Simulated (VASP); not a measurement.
## LiMg: single point with r2SCAN

LiMg:

```
Li Mg
1.0
     3.10850    0.00000    0.00000
    -1.55425    2.69204    0.00000
     0.00000    0.00000    5.02547
Li Mg
1 1
Cartesian
  0.0000 0.0000 0.0000
  1.5542 0.8973 2.5127
```

The cell comes from a database or a generator and needn't be the stable form of this composition.

```json
{
 "Program": "VASP 6.6.1",
 "Task": "single point",
 "Functional": "r2SCAN",
 "Potentials or basis": "VASP PAW PBE potentials, release 64 (Li_sv, Mg)",
 "Cutoff": "520 eV",
 "k mesh": "21 × 21 × 10",
 "Occupations": "gaussian, width 0.15 eV",
 "Spin": "no spin polarisation",
 "Dipole correction": "no",
 "Further INCAR settings": "ALGO = Normal; EDIFF = 1e-07; NBANDS = 10"
}
```

```
Band gap on the k mesh : none (metal or under the smearing width)
```

Levels at points of the mesh, in eV from the Fermi level:
| k point | band 1 | band 2 | band 3 | band 4 | band 5 | band 6 | band 7 | band 8 |
| --- | --- | --- | --- | --- | --- | --- | --- | --- |
| (0.00, 0.00, 0.00) | -47.96 | -6.11 | -0.92 | 1.35 | 12.61 | 12.61 | 14.36 | 14.36 |
| (0.00, 0.00, 0.50) | -47.96 | -5.55 | -3.25 | 6.50 | 8.21 | 13.85 | 13.85 | 14.04 |

It took 5.3 min on 1 thread of AMD EPYC 9R45 96-Core Processor (Zen 5), on a shared host, peak memory 0.24 GiB.
